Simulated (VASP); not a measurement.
# Lattice of TaAs across functionals and dispersion corrections, part 3 of 3

Aim: relax TaAs at several levels and hold each cell against experiment. LASPH is on for some levels and off for others; the table marks which. The start is a computed cell from the Materials Project.

VASP 6.6.1, plane waves and PAW; the level of theory is named at each step.

So far. Step 5 (Relaxation with r2SCAN): It ends at 17.40 Å³/atom, under 0.05 % from the start, with 0.01 GPa left. The conventional cell has a = 3.444 and c = 11.736 Å. Step 6 (Relaxation with PBE + D3(BJ)): It ends at 17.09 Å³/atom, -1.8 % from the start, with 0.02 GPa left. The conventional cell has a = 3.435 and c = 11.583 Å. Against plain PBE, the dispersion term moves a by -0.9 % and c by -1.4 %.

## (7) Relaxation with r2SCAN + rVV10

This step: r2SCAN with rVV10; plane waves and PAW (Ta_pv, As) (VASP 6.6.1).

LUSE_VDW switches on a nonlocal correlation term for dispersion.

File INCAR:

```
SYSTEM = TaAs
PREC = Accurate
ENCUT = 520
EDIFF = 1E-06
NELM = 100
ISMEAR = -1
SIGMA = 0.05
LREAL = .FALSE.
ALGO = Normal
METAGGA = R2SCAN
LUSE_VDW = .TRUE.
IVDW_NL = 2
BPARAM = 11.95
CPARAM = 0.0093
LASPH = .TRUE.
NBANDS = 22
LORBIT = 11
LWAVE = .FALSE.
LCHARG = .FALSE.
KPAR = 4
IBRION = 2
NSW = 60
ISIF = 3
EDIFFG = -0.01
```

File POSCAR:

```
TaAs
1.0
   -1.7218133622      1.7218133622      5.8679415361
    1.7218133622     -1.7218133622      5.8679415361
    1.7218133622      1.7218133622     -5.8679415361
Ta As
2 2
Direct
    0.4999673000      0.9999673000      0.5000000000
    0.7499673000      0.7499673000      0.0000000000
    0.0826321200      0.5826321200      0.5000000000
    0.3326321200      0.3326321200      0.0000000000
```

File KPOINTS:

```
Automatic mesh
0
Gamma
9 9 9
0 0 0
```

PAW data sets: Ta_pv and As (PBE family, release 64).

On the command line:

```bash
$ mpirun -np 4 vasp_std
```

Log:

```text
[banner, memory and clock lines left out]
running    4 mpi-ranks, on    1 nodes
[...]
|                                                                             |
|               ----> ADVICE to this user running VASP <----                  |
|                                                                             |
|     You have switched on vdW-DFT.                                           |
|     This routine was written and supplied by Jiri Klimes. We recommend      |
|     that you carefully read and cite the following publications:            |
|       J. Klimes, D.R. Bowler, A. Michelides                                 |
|          J. Phys.: Cond Matt. 22 022201 (2010)                              |
|       J. Klimes, D.R. Bowler, A. Michelides                                 |
|          Phys. Rev. B. 83, 195131 (2011)                                    |
|     and references therein.                                                 |
|                                                                             |

[...]
Total rVV10 correction in eV:      0.4919454    38.6268228
Total rVV10 correction in eV:      0.4919454    38.6268228
Total rVV10 correction in eV:      0.4919454    38.6268228
DAV:  13    -0.128587382525E+03    0.84494E-06   -0.95789E-07  2792   0.531E-03
Total rVV10 correction in eV:      0.4919492    38.6268228
Total rVV10 correction in eV:      0.4919492    38.6268228
Total rVV10 correction in eV:      0.4919492    38.6268228
Total rVV10 correction in eV:      0.4919492    38.6268228
Total rVV10 correction in eV:      0.4919492    38.6268228
Total rVV10 correction in eV:      0.4919492    38.6268228
Total rVV10 correction in eV:      0.4919492    38.6268228
Total rVV10 correction in eV:      0.4919492    38.6268228
   1 F= -.12858738E+03 E0= -.12858456E+03  d E =-.128587E+03
[... from here on, the cycles between the ionic steps are left out ...]
   2 F= -.12858450E+03 E0= -.12858171E+03  d E =0.288205E-02
   3 F= -.12858844E+03 E0= -.12858563E+03  d E =-.105438E-02
   4 F= -.12858844E+03 E0= -.12858563E+03  d E =-.105458E-02
   5 F= -.12858849E+03 E0= -.12858567E+03  d E =-.486386E-04
 trial-energy change:   -0.000049  1 .order   -0.000050   -0.000074   -0.000026
 step:   1.3440(harm=  1.3440)  dis= 0.00037  next Energy=  -128.588494 (dE=-0.573E-04)
 reached required accuracy - stopping structural energy minimisation
```

It took 11 min on 4 MPI ranks of Intel Xeon 6975P-C (Granite Rapids), shared host; peak memory 3.2 GiB; 44 min of CPU time.

Parts of OUTCAR (step 7):

```text
  Total        0.0086230      0.0086230     -0.0208451      0.0000000      0.0000000      0.0000000
  in kB        0.1995461      0.1995461     -0.4823795      0.0000000      0.0000000      0.0000000
  external PRESSURE =      -0.0277624 kB  Pullay stress =       0.0000000 kB

 POSITION                                       TOTAL-FORCE (eV/Angst)
 -----------------------------------------------------------------------------------
      1.71966      0.00000      5.85296         0.000000      0.000000      0.005971
      1.71966      1.71966      2.92643        -0.000000     -0.000000      0.005971
      1.71966     -0.00000      0.96702         0.000000     -0.000000     -0.005971
      0.00000      0.00000      3.89355        -0.000000      0.000000     -0.005971
 -----------------------------------------------------------------------------------
    total drift:                               -0.000002     -0.000002     -0.000813

  FREE ENERGIE OF THE ION-ELECTRON SYSTEM (eV)
  ---------------------------------------------------
  free  energy   TOTEN  =      -128.5884857476 eV

  energy  without entropy=     -128.5828482492  energy(sigma->0) =     -128.58566700

[... 2 parts as in an earlier step ...]

[... 2 further parts left out ...]
[key lines of the parts left out:]
E-fermi :   6.9687
```

It ends at 17.31 Å³/atom, -0.5 % from the start, with 0.00 GPa left. The conventional cell has a = 3.439 and c = 11.706 Å. Against plain r2SCAN, the dispersion term moves a by -0.1 % and c by -0.3 %.

## (8) Relaxation with optB88-vdW

This step: optB88-vdW; plane waves and PAW (Ta_pv, As) (VASP 6.6.1).

optB88-vdW pairs nonlocal correlation with a B88-type exchange refitted to the binding of molecular dimers.

Changes to INCAR since step 7:

```diff
@@ -9,7 +9,7 @@
 ALGO = Normal
-METAGGA = R2SCAN
+GGA = BO
+AGGAC = 0
 LUSE_VDW = .TRUE.
-IVDW_NL = 2
-BPARAM = 11.95
-CPARAM = 0.0093
+PARAM1 = 0.1833333333
+PARAM2 = 0.22
 LASPH = .TRUE.
```

POSCAR is that of step 7.

KPOINTS is that of step 7.

On the command line:

```bash
$ mpirun -np 4 vasp_std
```

Log:

```text
[banner, memory and clock lines left out]
running    4 mpi-ranks, on    1 nodes
[...]
[... a notice as in an earlier step ...]

 [... a notice as in an earlier step ...]

 LDA part: xc-table for (Slater+PW92), standard interpolation
 POSCAR, INCAR and KPOINTS ok, starting setup
[...]
entering main loop
       N       E                     dE             d eps       ncg     rms          rms(c)
DAV:   1     0.249658317970E+03    0.24966E+03   -0.16802E+04  3308   0.141E+03
DAV:   2    -0.169598638443E+02   -0.26662E+03   -0.25633E+03  3792   0.369E+02
DAV:   3    -0.276567717147E+02   -0.10697E+02   -0.10430E+02  4268   0.653E+01
DAV:   4    -0.278460387439E+02   -0.18927E+00   -0.18809E+00  4008   0.830E+00
[...]
DAV:  11    -0.260821855243E+02   -0.64852E-06   -0.33610E-05  4472   0.345E-02    0.118E-02
DAV:  12    -0.260821812298E+02    0.42944E-05   -0.14683E-05  4180   0.275E-02    0.195E-03
DAV:  13    -0.260821812555E+02   -0.25655E-07   -0.41403E-07  2544   0.465E-03
   1 F= -.26082181E+02 E0= -.26079114E+02  d E =-.260822E+02
[... from here on, the cycles between the ionic steps are left out ...]
   2 F= -.26043246E+02 E0= -.26039999E+02  d E =0.389348E-01
   3 F= -.26098861E+02 E0= -.26095729E+02  d E =-.166798E-01
   4 F= -.26098862E+02 E0= -.26095731E+02  d E =-.166803E-01
   5 F= -.26098972E+02 E0= -.26095831E+02  d E =-.110565E-03
 trial-energy change:   -0.000111  1 .order   -0.000113   -0.000148   -0.000077
 step:   1.8174(harm=  1.8174)  dis= 0.00151  next Energy=   -26.099016 (dE=-0.155E-03)
 reached required accuracy - stopping structural energy minimisation
```

The job ended after 8.3 min (4 MPI ranks; peak memory 3.7 GiB).

From OUTCAR (step 8):

```text
  Total        0.0324593      0.0324593     -0.0330003      0.0000000      0.0000000      0.0000000
  in kB        0.7325947      0.7325947     -0.7448055      0.0000000      0.0000000      0.0000000
  external PRESSURE =       0.2401280 kB  Pullay stress =       0.0000000 kB

 POSITION                                       TOTAL-FORCE (eV/Angst)
 -----------------------------------------------------------------------------------
      0.00000      1.73512      0.00073        -0.000000      0.000000      0.008814
      1.73512      1.73512      2.94813         0.000000     -0.000000      0.008814
      1.73512     -0.00000      0.97308        -0.000000      0.000000     -0.008814
      0.00000      0.00000      3.92048         0.000000     -0.000000     -0.008814
 -----------------------------------------------------------------------------------
    total drift:                                0.000000      0.000000     -0.000444

  FREE ENERGIE OF THE ION-ELECTRON SYSTEM (eV)
  ---------------------------------------------------
  free  energy   TOTEN  =       -26.0989721385 eV

  energy  without entropy=      -26.0926893798  energy(sigma->0) =      -26.09583076

[... 2 parts as in an earlier step ...]

[... 2 further parts left out ...]
[key lines of the parts left out:]
E-fermi :   6.6830
```

It ends at 17.75 Å³/atom, +2.0 % from the start, with 0.02 GPa left. The conventional cell has a = 3.470 and c = 11.790 Å.

## (9) Relaxation with PBEsol + D3(BJ)

This step: PBEsol with D3(BJ); plane waves and PAW (Ta_pv, As) (VASP 6.6.1).

Changes to INCAR since step 8:

```diff
@@ -9,8 +9,4 @@
 ALGO = Normal
-GGA = BO
-AGGAC = 0
-LUSE_VDW = .TRUE.
-PARAM1 = 0.1833333333
-PARAM2 = 0.22
-LASPH = .TRUE.
+GGA = PS
+IVDW = 12
 NBANDS = 22
```

POSCAR is that of step 8.

KPOINTS is that of step 8.

On the command line:

```bash
$ mpirun -np 4 vasp_std
```

Log:

```text
[... set-up lines as in an earlier step ...]
 entering main loop
       N       E                     dE             d eps       ncg     rms          rms(c)
[... 13 cycles as in an earlier step ...]
   1 F= -.40115440E+02 E0= -.40112366E+02  d E =-.401154E+02
[... from here on, the cycles between the ionic steps are left out ...]
   2 F= -.39792970E+02 E0= -.39790141E+02  d E =0.322470E+00
   3 F= -.40208594E+02 E0= -.40205600E+02  d E =-.931543E-01
   4 F= -.40208690E+02 E0= -.40205697E+02  d E =-.932497E-01
   5 F= -.40208665E+02 E0= -.40205674E+02  d E =-.932250E-01
   6 F= -.40211629E+02 E0= -.40208566E+02  d E =-.296440E-02
   7 F= -.40212076E+02 E0= -.40209015E+02  d E =-.341078E-02
   8 F= -.40212307E+02 E0= -.40209228E+02  d E =-.230915E-03
   9 F= -.40212479E+02 E0= -.40209407E+02  d E =-.402829E-03
  10 F= -.40212448E+02 E0= -.40209373E+02  d E =0.311143E-04
  11 F= -.40212528E+02 E0= -.40209455E+02  d E =-.493376E-04
[...]
reached required accuracy - stopping structural energy minimisation
```

Wall time 3.2 min (4 MPI ranks); peak memory 1.7 GiB.

Parts of OUTCAR (step 9):

```text
 Edisp (eV)   -2.53192

 Edisp (eV)   -2.52911

  Total       0.01301     0.01301    -0.01003     0.00000     0.00000     0.00000
  in kB       0.31460     0.31460    -0.24236     0.00000     0.00000     0.00000
  external pressure =        0.13 kB  Pullay stress =        0.00 kB

 POSITION                                       TOTAL-FORCE (eV/Angst)
 -----------------------------------------------------------------------------------
      0.00000      1.70187      0.00591        -0.000000      0.000000     -0.000677
      0.00000      0.00000      8.58636         0.000000     -0.000000     -0.000677
      1.70187     -0.00000      0.93907        -0.000000      0.000000      0.000677
      0.00000      0.00000      3.79922         0.000000     -0.000000      0.000677
 -----------------------------------------------------------------------------------
    total drift:                               -0.000000     -0.000000     -0.000166

  FREE ENERGIE OF THE ION-ELECTRON SYSTEM (eV)
  ---------------------------------------------------
  free  energy   TOTEN  =       -40.2125280022 eV

  energy  without entropy=      -40.2063826630  energy(sigma->0) =      -40.20945533

[... 2 parts as in an earlier step ...]

[... 2 further parts left out ...]
[key lines of the parts left out:]
E-fermi :   7.2961
```

The gap is read on the k-mesh alone, so it is an upper bound where the band edges lie off the mesh. The gap is under twice the smearing width, so the edge states are partly filled and the run can't tell a small gap from a semimetal.

It ends at 16.57 Å³/atom, -4.8 % from the start, with 0.01 GPa left. The conventional cell has a = 3.404 and c = 11.441 Å. Against plain PBEsol, the dispersion term moves a by -0.8 % and c by -1.4 %.

## (10) The cells as a table

This step: relaxed cells at several levels; plane waves and PAW (VASP 6.6.1).

This step runs nothing: it gathers the runs above.

Lengths are those of the conventional cell; cost is the wall time of each run, as given at its step, times its ranks, without the set-up around it; LASPH differs between rows, which moves results and costs too. Results by level, by row:

| level | volume (Å³/atom) | change from the start (%) | a (Å) | c (Å) | cost (core minutes) | LASPH |
| --- | --- | --- | --- | --- | --- | --- |
| LDA | 16.83 | -3.3 | 3.415 | 11.55 | 11.1 | off |
| PBEsol | 17.09 | -1.8 | 3.433 | 11.6 | 9.53 | off |
| PBE | 17.63 | 1.4 | 3.465 | 11.75 | 7.53 | off |
| r2SCAN | 17.4 | 0 | 3.444 | 11.74 | 7.4 | on |
| PBE + D3(BJ) | 17.09 | -1.8 | 3.435 | 11.58 | 8.33 | off |
| r2SCAN + rVV10 | 17.31 | -0.5 | 3.439 | 11.71 | 44.4 | on |
| optB88-vdW | 17.75 | 2 | 3.47 | 11.79 | 33.1 | on |
| PBEsol + D3(BJ) | 16.57 | -4.8 | 3.404 | 11.44 | 13 | off |

## (11) What came out

| Item | Value |
| --- | --- |
| volume, LDA | 16.83 Å³/atom |
| volume, PBEsol | 17.09 Å³/atom |
| volume, PBE | 17.63 Å³/atom |
| volume, r2SCAN | 17.40 Å³/atom |
| volume, PBE + D3(BJ) | 17.09 Å³/atom |
| volume, r2SCAN + rVV10 | 17.31 Å³/atom |
| volume, optB88-vdW | 17.75 Å³/atom |
| volume, PBEsol + D3(BJ) | 16.57 Å³/atom |

**Reading.** For TaAs the levels give volumes between 16.57 Å³/atom (PBEsol + D3(BJ)) and 17.75 Å³/atom (optB88-vdW), a spread of 7.1 %, while the cost of the finished runs spans a factor of 6.0. Within 1 % of experiment on every length: LDA, PBEsol, PBE, r2SCAN, PBE + D3(BJ) and r2SCAN + rVV10. The nearest, PBEsol, is among the cheap ones. Thermal and zero-point expansion, often some tenths of a per cent in length, bear on this order: with the measured lengths lowered by an assumed 0.4 % the nearest becomes LDA. The costs hold the number of ionic steps as well as the price of the functional. The closing table has room for seven levels; r2SCAN + rVV10 stands in the table of levels alone. Adding D3(BJ) to PBE changes the volume by -3.1 % (a by -0.9 % and c by -1.4 %). Adding rVV10 to r2SCAN changes the volume by -0.5 % (a by -0.1 % and c by -0.3 %). Adding D3(BJ) to PBEsol changes the volume by -3.1 % (a by -0.8 % and c by -1.4 %). Within 0.02 Å all end in space group I4_1md; the runs can't lower the symmetry of the start. Spin-orbit coupling is left out. LASPH is on for some levels and off for others, so differences between them are not the functional's alone. Each is a single relaxation on the plane waves of the start cell, so larger changes of volume carry a basis-set error that was not tested here.

Computed beside measured:

```
              quantity  measured              LDA           PBEsol              PBE           r2SCAN     PBE + D3(BJ)       optB88-vdW  PBEsol + D3(BJ)
lattice constant a (Å)   3.43349   3.415 (-0.6 %)   3.433 (-0.0 %)   3.465 (+0.9 %)   3.444 (+0.3 %)   3.435 (+0.1 %)   3.470 (+1.1 %)   3.404 (-0.9 %)
lattice constant c (Å)    11.633  11.548 (-0.7 %)  11.603 (-0.3 %)  11.749 (+1.0 %)  11.736 (+0.9 %)  11.583 (-0.4 %)  11.790 (+1.3 %)  11.441 (-1.7 %)
```

Measured values from arxiv:2307.16009 (2023).

**Verdict.** For the lattice constant a, of the levels listed nearest comes PBEsol (-0.0 %, good agreement) and farthest optB88-vdW (+1.1 %, fair agreement). For the lattice constant c, of the levels listed nearest comes PBEsol (-0.3 %, good agreement) and farthest PBEsol + D3(BJ) (-1.7 %, fair agreement). The grades are ours: good and fair within 0.7 and 1.5 % for the lattice constant a and 0.8 and 2 % for the lattice constant c. For lattice constants the calculation has a static lattice, without zero-point motion or thermal expansion (measured at up to 80 K).

[Lines on the potential files, build, host, timing and source positions are cut from VASP's logs without a mark.]

[Logs are printed without paths, hosts, clocks, repeated set-up lines and the standing remarks that a program may print on its own settings, such as how far it seeks lower states.]

[Hosts, paths, dates, database ids (printed as entryN), source tags and the programs' standing remarks are cut or masked in the printed files.]

[A measured line is paired with the nearest computed mode of its activity, which favours agreement.]

[In band tables of VASP the shares of atoms and orbitals are scaled to a sum of 1 inside the atoms' spheres.]
